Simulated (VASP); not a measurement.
# HfB2: energy above the lowest point against volume scale, fitted and tested on a withheld row

System: HfB2, 1 Hf and 2 B in the cell, space group P6/mmm. From the study “HfB2: structure and properties in VASP”.

Method: r2SCAN with rVV10; plane waves and PAW (Hf_pv, B) (VASP 6.6.1). Settings shared by all rows: PAW datasets (Hf_pv, B), PAW release PBE 64, 10×10×8 k-mesh, ENCUT 420 eV, ISMEAR 0, SIGMA 0.05 eV. Spin-orbit coupling is left out, and with elements this heavy it would split and shift bands near the Fermi level. No search among competing phases was made, and a listed structure need not be the one stable at ambient conditions. All values are for a static lattice at zero temperature.

Computed values, one withheld:

```csv
volume scale,energy above the lowest point (meV/atom)
0.94,32.94
0.96,14.32
0.98,?
1,0.00
1.02,2.91
1.04,11.73
1.06,25.89
```

Choose a law, fit it, and give the withheld energy above the lowest point (volume scale = 0.98).

**Law.** Energy against volume follows the Birch–Murnaghan form, which is a polynomial in the Eulerian strain: third order, a cubic in t = (V/1)^(−2/3) − 1. In symbols, E = c0 + c1 t + c2 t² + c3 t³, with energy above the lowest point in meV/atom.

**Fit.** Least squares on 6 rows gives c0 = 7.4979e-4, c1 = 17.2139, c2 = 18229 and c3 = -1523.44.

| volume scale | t | computed | fit | computed − fit |
| --- | --- | --- | --- | --- |
| 0.94 | 0.042113 | 32.94 | 32.941 | -0.001 |
| 0.96 | 0.027588 | 14.32 | 14.318 | 0.002 |
| 1 | 0 | 0.00 | 0.001 | -0.001 |
| 1.02 | -0.013115 | 2.91 | 2.914 | -0.004 |
| 1.04 | -0.025808 | 11.73 | 11.724 | 0.006 |
| 1.06 | -0.038101 | 25.89 | 25.892 | -0.002 |

The slope vanishes at t = -4.72e-4, so the minimum lies at V = 1 × (1 + t)^(−3/2) = 1.001.

Shape and fractional positions are held, so this modulus can lie above that of a cell free to relax.

**Prediction.** At volume scale = 0.98, t = 0.01356, so the law predicts 3.582 meV/atom. The computed value is 3.58 meV/atom, within one unit of its last digit of the prediction. The row lies between fitted rows, so this is an interpolation. The miss is of the size of the rounding of the printed values.

Wall times in the study that this comes from, which may hold more runs than are used here (VASP, SCF, r2SCAN+rVV10, HfB2, 3 atoms, k-mesh 10×10×8, cutoff 420 eV): 7 runs, 33 to 45 s each, on 2 MPI ranks of AMD EPYC 7R13 (Zen 3), shared host.

[Lines on the potential files, build, host, timing and source positions are cut from VASP's logs without a mark.]

[Logs are printed without paths, hosts, clocks, repeated set-up lines and the standing remarks that a program may print on its own settings, such as how far it seeks lower states.]

[Hosts, paths, dates, database ids (printed as entryN), source tags and the programs' standing remarks are cut or masked in the printed files.]

[A measured line is paired with the nearest computed mode of its activity, which favours agreement.]

[In band tables of VASP the shares of atoms and orbitals are scaled to a sum of 1 inside the atoms' spheres.]
